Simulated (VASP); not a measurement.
# Si32As (a cell with a defect) in VASP: a series of runs

Aim: see how the results for Si32As (a cell with a defect) move with the level of theory and the settings. Levels: r2SCAN, PBE. Tasks: single point.

All numbers are computed with VASP 6.6.1; they aren't measurements. Logs are shortened: lines on timing, memory, paths and dates and some standing lists are left out, and cuts for length are marked.

### Step 1. The cell of the first run

The cell holds a defect, 33 atoms: a = 9.474 Å, b = 9.474 Å, c = 9.474 Å, α = 109.47°, β = 109.47°, γ = 109.47°.

### Step 2. Single point, r2SCAN

File POSCAR:

```
Si32As
1.0
   -5.4697269702      5.4697269702      5.4697269702
    5.4697269702     -5.4697269702      5.4697269702
    5.4697269702      5.4697269702     -5.4697269702
Si As
32 1
Direct
   -0.0115939166     -0.0066649142      0.2468278868
   -0.0031457284      0.2522918923      0.0042651974
   -0.0072808154      0.5032487578      0.7501830468
   -0.0003159557      0.7519369198      0.4999920367
    0.2629932380      0.0091281759      0.0142133116
    0.2415360073      0.2464681018      0.7530972331
    0.2196178071      0.4946573335      0.4999953028
    0.2425539383      0.7397256290      0.2449494512
    0.4976123856     -0.0052299411      0.7550565506
    0.4765527729      0.2052780160      0.5000159730
    0.5059878941      0.5137048403      0.2234311674
    0.4925723168      0.7480215884     -0.0042777233
    0.7491300149      0.0075279815      0.4999994128
    0.7425358482      0.2530509742      0.2497965163
    0.7487874333      0.4948926815     -0.0142481904
    0.7824418922      0.7901546926      0.7764434536
   -0.0054200442     -0.0015404792      0.4999600184
   -0.0153161670      0.2412071074      0.2455788956
   -0.0021253945      0.4958480047     -0.0046648199
    0.0192141555      0.7660301374      0.7639158359
    0.2304804390     -0.0203518690      0.2405853265
    0.2462422665      0.2498226425      0.0059242093
    0.2390746075      0.4956243337      0.7544014431
    0.2490090139      0.7521538745      0.5000063564
    0.5025058713      0.0004985835      0.0046436933
    0.4898902725      0.2390369340      0.7594155761
    0.4280810491      0.4250867979      0.5000857831
    0.4987136469      0.7618665076      0.2491813242
    0.7495290727      0.0126596392      0.7508158112
    0.7407488956      0.2557438393      0.4999957681
    0.7553227007      0.5021077065      0.2360460140
    0.7402764354      0.7438513843     -0.0059773113
    0.6739036278      0.5582995763      0.4999250522
```

File INCAR.step1:

```
SYSTEM = Si32As
PREC = Accurate
ENCUT = 440
ISMEAR = -1
SIGMA = 0.01
LREAL = Auto
LASPH = .TRUE.
NELM = 120
NBANDS = 88
NELECT = 132.0
GGA = PE
ALGO = Normal
EDIFF = 1E-5
LWAVE = .TRUE.
LCHARG = .FALSE.
GGA_COMPAT = .FALSE.
```

File INCAR.step2:

```
SYSTEM = Si32As
PREC = Accurate
ENCUT = 440
EDIFF = 1E-6
ISMEAR = -1
SIGMA = 0.01
LREAL = Auto
LASPH = .TRUE.
NELM = 120
ALGO = Normal
ISIF = 2
LWAVE = .FALSE.
LCHARG = .FALSE.
METAGGA = R2SCAN
LMIXTAU = .TRUE.
NBANDS = 88
NELECT = 132.0
ISTART = 1
GGA_COMPAT = .FALSE.
```

File KPOINTS:

```
Automatic mesh
0
Gamma
  1 1 1
  0.25 0.25 0.25
```

Potentials or basis: VASP PAW PBE potentials, release 64 (Si, As).

Command:

```bash
$ cat potpaw_PBE.64/Si/POTCAR potpaw_PBE.64/As/POTCAR > POTCAR
$ cp INCAR.step1 INCAR
$ mpirun -np 1 vasp_std > vasp.out
$ cp INCAR.step2 INCAR
$ mpirun -np 1 vasp_std > vasp.out
```

OUTCAR:

```text
SYSTEM = Si32As
   PREC = Accurate
   ENCUT = 440
   EDIFF = 1E-6
   ISMEAR = -1
   LREAL = Auto
   LASPH = .TRUE.
   NELM = 120
   ISIF = 2
   METAGGA = R2SCAN
   NELECT = 132.0
   ISTART = 1

 ion  position               nearest neighbor table
   1  0.988  0.993  0.247-  21 2.36  17 2.36  18 2.36  32 2.37
   2  0.997  0.252  0.004-  19 2.33  29 2.34  18 2.36  22 2.37
   3  0.993  0.503  0.750-  19 2.33  23 2.35  30 2.37  20 2.37
   4  1.000  0.752  0.500-  17 2.35  24 2.36  31 2.40  20 2.40  33 3.02
   5  0.263  0.009  0.014-  25 2.33  20 2.33  21 2.36  22 2.36
   6  0.242  0.246  0.753-  26 2.36  17 2.36  23 2.36  22 2.37
   7  0.220  0.495  0.500-  27 2.28  23 2.35  18 2.35  24 2.36
   8  0.243  0.740  0.245-  21 2.33  19 2.33  28 2.35  24 2.36
   9  0.498  0.995  0.755-  26 2.33  25 2.33  29 2.35  24 2.36
  10  0.477  0.205  0.500-  27 2.28  26 2.32  21 2.32  30 2.39
  11  0.506  0.514  0.223-  28 2.31  31 2.37  33 2.37  22 2.37
  12  0.493  0.748  0.996-  25 2.33  28 2.34  23 2.36  32 2.37
  13  0.749  0.008  0.500-  17 2.36  28 2.36  29 2.36  30 2.38
  14  0.743  0.253  0.250-  25 2.33  18 2.35  30 2.37  31 2.37
  15  0.749  0.495  0.986-  19 2.33  31 2.33  26 2.36  32 2.36
  16  0.782  0.790  0.776-  29 2.31  20 2.37  33 2.37  32 2.37
  17  0.995  0.998  0.500-   4 2.35  13 2.36   1 2.36   6 2.36
  18  0.985  0.241  0.246-  14 2.35   7 2.35   2 2.36   1 2.36
  19  0.998  0.496  0.995-  15 2.33   8 2.33   3 2.33   2 2.33
  20  0.019  0.766  0.764-   5 2.33  16 2.37   3 2.37   4 2.40  33 2.79
  21  0.230  0.980  0.241-  10 2.32   8 2.33   5 2.36   1 2.36
  22  0.246  0.250  0.006-   5 2.36   2 2.37   6 2.37  11 2.37
  23  0.239  0.496  0.754-   3 2.35   7 2.35  12 2.36   6 2.36
  24  0.249  0.752  0.500-   9 2.36   8 2.36   7 2.36   4 2.36
  25  0.503  0.000  0.005-   5 2.33   9 2.33  14 2.33  12 2.33
  26  0.490  0.239  0.759-  10 2.32   9 2.33  15 2.36   6 2.36
  27  0.428  0.425  0.500-  33 2.25  10 2.28   7 2.28
  28  0.499  0.762  0.249-  11 2.31  12 2.34   8 2.35  13 2.36
  29  0.750  0.013  0.751-  16 2.31   2 2.34   9 2.35  13 2.36
  30  0.741  0.256  0.500-   3 2.37  14 2.37  13 2.38  10 2.39
  31  0.755  0.502  0.236-  15 2.33  11 2.37  14 2.37   4 2.40  33 2.79
  32  0.740  0.744  0.994-  15 2.36  12 2.37   1 2.37  16 2.37
  33  0.674  0.558  0.500-  27 2.25  11 2.37  16 2.37  31 2.79  20 2.79   4 3.02

  LATTYP: Found a body centered cubic cell.
 ALAT       =    10.9394539404

  Lattice vectors:

 A1 = (  -5.4697269702,   5.4697269702,   5.4697269702)
 A2 = (   5.4697269702,  -5.4697269702,   5.4697269702)
 A3 = (   5.4697269702,   5.4697269702,  -5.4697269702)

Analysis of symmetry for initial positions (statically):
=====================================================================
 Subroutine PRICEL returns:
 Original cell was already a primitive cell.

 Routine SETGRP: Setting up the symmetry group for a
 body centered cubic supercell.

 Subroutine GETGRP returns: Found  1 space group operations
 (whereof  1 operations were pure point group operations)
 out of a pool of 48 trial point group operations.

The static configuration has the point symmetry C_1 .

Analysis of symmetry for dynamics (positions and initial velocities):
=====================================================================
 Subroutine PRICEL returns:
 Original cell was already a primitive cell.

 Routine SETGRP: Setting up the symmetry group for a
 body centered cubic supercell.

 Subroutine GETGRP returns: Found  1 space group operations
 (whereof  1 operations were pure point group operations)
 out of a pool of 48 trial point group operations.

The dynamic configuration has the point symmetry C_1 .

 Subroutine INISYM returns: Found  1 space group operations
 (whereof  1 operations are pure point group operations),
 and found     1 'primitive' translations

----------------------------------------------------------------------------------------

                                     Primitive cell

  volume of cell :     654.5713

  direct lattice vectors                    reciprocal lattice vectors
    -5.469726970  5.469726970  5.469726970     0.000000000  0.091412241  0.091412241
     5.469726970 -5.469726970  5.469726970     0.091412241  0.000000000  0.091412241
     5.469726970  5.469726970 -5.469726970     0.091412241  0.091412241  0.000000000

  length of vectors
     9.473845016  9.473845016  9.473845016     0.129276431  0.129276431  0.129276431

  position of ions in fractional coordinates (direct lattice)
     0.988406083  0.993335086  0.246827887
     0.996854272  0.252291892  0.004265197
     0.992719185  0.503248758  0.750183047
     0.999684044  0.751936920  0.499992037
     0.262993238  0.009128176  0.014213312
     0.241536007  0.246468102  0.753097233
[... 25 lines left out ...]
     0.740276435  0.743851384  0.994022689
     0.673903628  0.558299576  0.499925052

  ion indices of the primitive-cell ions
   primitive index   ion index
                 1           1
                 2           2
                 3           3
                 4           4
                 5           5
                 6           6
[... 25 lines left out ...]
                32          32
                33          33

----------------------------------------------------------------------------------------

 KPOINTS: Automatic mesh

Automatic generation of k-mesh.
 Grid dimensions read from file:
 generate k-points for:    1    1    1

 Generating k-lattice:

  Cartesian coordinates                     Fractional coordinates (reciprocal lattice)
     0.000000000  0.091412241  0.091412241     1.000000000  0.000000000  0.000000000
     0.091412241  0.000000000  0.091412241     0.000000000  1.000000000  0.000000000
     0.091412241  0.091412241  0.000000000     0.000000000  0.000000000  1.000000000

  Length of vectors
     0.129276431  0.129276431  0.129276431

  Shift w.r.t. Gamma in fractional coordinates (k-lattice)
     0.250000000  0.250000000  0.250000000

 Subroutine IBZKPT returns following result:
 ===========================================

 Found      1 irreducible k-points:

 Following reciprocal coordinates:
            Coordinates               Weight
  0.250000  0.250000  0.250000      2.000000
   k-points           NKPTS =      1   k-points in BZ     NKDIM =      1   number of bands    NBANDS=     88
   number of dos      NEDOS =    301   number of ions     NIONS =     33
   total plane-waves  NPLWV = 343000
   dimension x,y,z NGX =    70 NGY =   70 NGZ =   70
   dimension x,y,z NGXF=   140 NGYF=  140 NGZF=  140
   ions per type =              32   1
   NGX,Y,Z   is equivalent  to a cutoff of  12.28, 12.28, 12.28 a.u.
   NGXF,Y,Z  is equivalent  to a cutoff of  24.57, 24.57, 24.57 a.u.
 SYSTEM =  Si32As
   PREC   = accura    normal or accurate (medium, high low for compatibility)
   ISTART =      1    job   : 0-new  1-cont  2-samecut
   ICHARG =      0    charge: 1-file 2-atom 10-const
   ISPIN  =      1    spin polarized calculation?
   LNONCOLLINEAR =      F non collinear calculations
   LSORBIT =      F    spin-orbit coupling
   LASPH  =      T    aspherical Exc in radial PAW
   ENCUT  =  440.0 eV  32.34 Ry    5.69 a.u.  16.20 16.20 16.20*2*pi/ulx,y,z
   NELM   =    120;   NELMIN=  2; NELMDL=  0     # of ELM steps
   EDIFF  = 0.1E-05   stopping-criterion for ELM
   LREAL  =      T    real-space projection
   EDIFFG = 0.1E-04   stopping-criterion for IOM
   NSW    =      0    number of steps for IOM
   IBRION =     -1    ionic relax: 0-MD 1-quasi-New 2-CG
   NFREE  =      0    steps in history (QN), initial steepest desc. (CG)
   ISIF   =      2    stress and relaxation
   ISYM   =      2    0-nonsym 1-usesym 2-fastsym
   POTIM  = 0.5000    time-step for ionic-motion
   TEBEG  =    0.0;   TEEND  =   0.0 temperature during run
   PSTRESS=    0.0 pullay stress
   NELECT =     132.0000    total number of electrons
   NUPDOWN=      -1.0000    fix difference up-down
   EMIN   =  10.00;   EMAX   =-10.00  energy-range for DOS
   EFERMI =   0.00;   METHOD = LEGACY
   ISMEAR =    -1;   SIGMA  =   0.01  broadening in eV -4-tet -1-fermi 0-gaus
   EFERMI_NEDOS =   21; number of points for ismear=-14 and -15
   IALGO  =     38    algorithm
   IMIX   =      4    mixing-type and parameters
     AMIX     =   0.40;   BMIX     =  1.00
     AMIX_MAG =   1.60;   BMIX_MAG =  1.00
  volume/ion in A,a.u.               =      19.84       133.86
  Fermi-wavevector in a.u.,A,eV,Ry     =   0.960020  1.814176 12.539664  0.921639
  Thomas-Fermi vector in A             =   2.089268
   LORBIT       =      0    0 simple, 1 ext, 2 COOP (PROOUT), +10 PAW based schemes
   METAGGA = R2SCAN    functional components
   LHFCALC =     F    Hartree Fock is set to
   AEXX    =    0.0000 exact exchange contribution
   IVDW    =     0    specifies the selected vdW correction
   LEPSILON=     F    determine dielectric tensor
   LRPA    =     F    only Hartree local field effects (RPA)
 non-spin polarized calculation
  energy-cutoff  :      440.00
  volume of cell :      654.57
 maximum number of plane-waves:     13700
 NGX is ok and might be reduce to    64
   NGX = 33   NGY = 33   NGZ = 33

 number of electron     132.0000000 magnetization

 Free energy of the ion-electron system (eV)
  ---------------------------------------------------
  ext. energy  EPLUGINS =         0.00000000
  ---------------------------------------------------
  free energy    TOTEN  =      -295.93106180 eV

  energy without entropy =     -295.93106180  energy(sigma->0) =     -295.93106180

 E-fermi :   5.4939     XC(G=0):  -9.8848

 val. band max:        5.1984323498   @ k =   0.2500   0.2500   0.2500
 cond. band min:       6.4058780490   @ k =   0.2500   0.2500   0.2500
 fundamental gap:      1.2074456992
 Fermi energy:         5.4938915196

 k-point     1 :       0.2500    0.2500    0.2500
  band No.  band energies     occupation
      1      -7.5736      2.00000
      2      -5.9416      2.00000
      3      -5.8905      2.00000
      4      -5.8433      2.00000
      5      -4.9621      2.00000
      6      -4.2674      2.00000
[... 70 lines left out ...]
     77       7.7530      0.00000
     78       7.8857      0.00000
 [bands above 78 left out]

------------------------ aborting loop because EDIFF is reached ----------------------------------------

  FORCE on cell =-STRESS in cart. coord.  units (eV):
  Direction    XX          YY          ZZ          XY          YZ          ZX
  --------------------------------------------------------------------------------------
  -------------------------------------------------------------------------------------
  Total       -5.1931936     -5.1864384      3.5417598     -0.4044466     -0.6170350      0.5989371
  in kB      -12.7112470    -12.6947124      8.6690747     -0.9899537     -1.5103008      1.4660031
  external PRESSURE =      -5.5789616 kB  Pullay stress =       0.0000000 kB

 VOLUME and BASIS-vectors are now :
 -----------------------------------------------------------------------------
  energy-cutoff  :      440.00
  volume of cell :      654.57
      direct lattice vectors                 reciprocal lattice vectors
    -5.469726970  5.469726970  5.469726970     0.000000000  0.091412241  0.091412241
     5.469726970 -5.469726970  5.469726970     0.091412241  0.000000000  0.091412241
     5.469726970  5.469726970 -5.469726970     0.091412241  0.091412241  0.000000000

 POSITION                                       TOTAL-FORCE (eV/Angst)
 -----------------------------------------------------------------------------------
      1.37704      1.32312      9.48950        -0.009992      0.003949     -0.009465
     -4.04922      4.09588      6.80916         0.000947     -0.019248      0.012072
      1.42603      6.78057      4.07924        -0.007597      0.060453      0.006041
      1.37971      4.08993      6.84607        -0.015791      0.015633      0.066094
     -1.31083      1.46632      1.41069        -0.035071     -0.016732     -0.018834
      4.14621      4.09226     -1.44999        -0.003430      0.010254     -0.008953
[... 25 lines left out ...]
      5.45659      5.41748      2.68074        -0.000515      0.000193      0.019936
      2.10213      3.36678      4.00536         0.262485     -0.263247     -0.229915
 -----------------------------------------------------------------------------------
    total drift:                               -0.001496      0.001855     -0.011566

  FREE ENERGIE OF THE ION-ELECTRON SYSTEM (eV)
  ---------------------------------------------------
  free  energy   TOTEN  =      -295.9310617970 eV

  energy  without entropy=     -295.9310617970  energy(sigma->0) =     -295.93106180
```

Wall time 11 min (1 thread of Intel Xeon 8481C, shared host); peak memory 0.77 GiB.

Results:

```
Free energy   : -295.9311 eV
Largest force : 0.437 eV/Å
```

Forces in eV/Å, atoms in the order of the input:
```
Si  -0.010  0.004 -0.009
Si   0.001 -0.019  0.012
Si  -0.008  0.060  0.006
Si  -0.016  0.016  0.066
Si  -0.035 -0.017 -0.019
Si  -0.003  0.010 -0.009
Si  -0.069  0.069  0.013
Si   0.009 -0.030  0.004
Si   0.030 -0.009  0.004
Si   0.087 -0.087  0.002
Si   0.052  0.122  0.011
Si   0.019 -0.002  0.012
Si  -0.004  0.004 -0.002
Si  -0.060  0.007  0.006
Si   0.017  0.034 -0.019
Si  -0.121 -0.051  0.011
Si   0.001  0.000  0.004
Si   0.028 -0.006  0.003
Si   0.014 -0.003 -0.005
Si   0.024 -0.004 -0.005
Si   0.010  0.050  0.015
Si  -0.001  0.000  0.020
Si   0.005 -0.027  0.003
Si  -0.017  0.016 -0.020
Si   0.003 -0.013 -0.004
Si  -0.050 -0.011  0.015
Si  -0.084  0.082  0.153
Si  -0.045  0.006 -0.013
Si  -0.006  0.045 -0.012
Si  -0.039  0.038 -0.031
Si   0.005 -0.024 -0.006
Si  -0.001  0.000  0.020
As   0.262 -0.263 -0.230
```

Levels at points of the mesh, in eV from the Fermi level:
| k point | band 64 | band 65 | band 66 | band 67 | band 68 | band 69 |
| --- | --- | --- | --- | --- | --- | --- |
| (0.25, 0.25, 0.25) | -0.46 | -0.43 | -0.30 | 0.91 | 1.48 | 1.75 |

Caveat: the k points lie up to 0.81 Å⁻¹ apart, too coarse for converged energies, forces and pressures; the cell carries a net charge on a neutralising background, which shifts energy and pressure; the cell is charged against a uniform background, so pressure and absolute levels hang on convention; the PAW data sets were made with another functional, which shifts forces and pressure a little.

(Continued in part 2 of 2.)
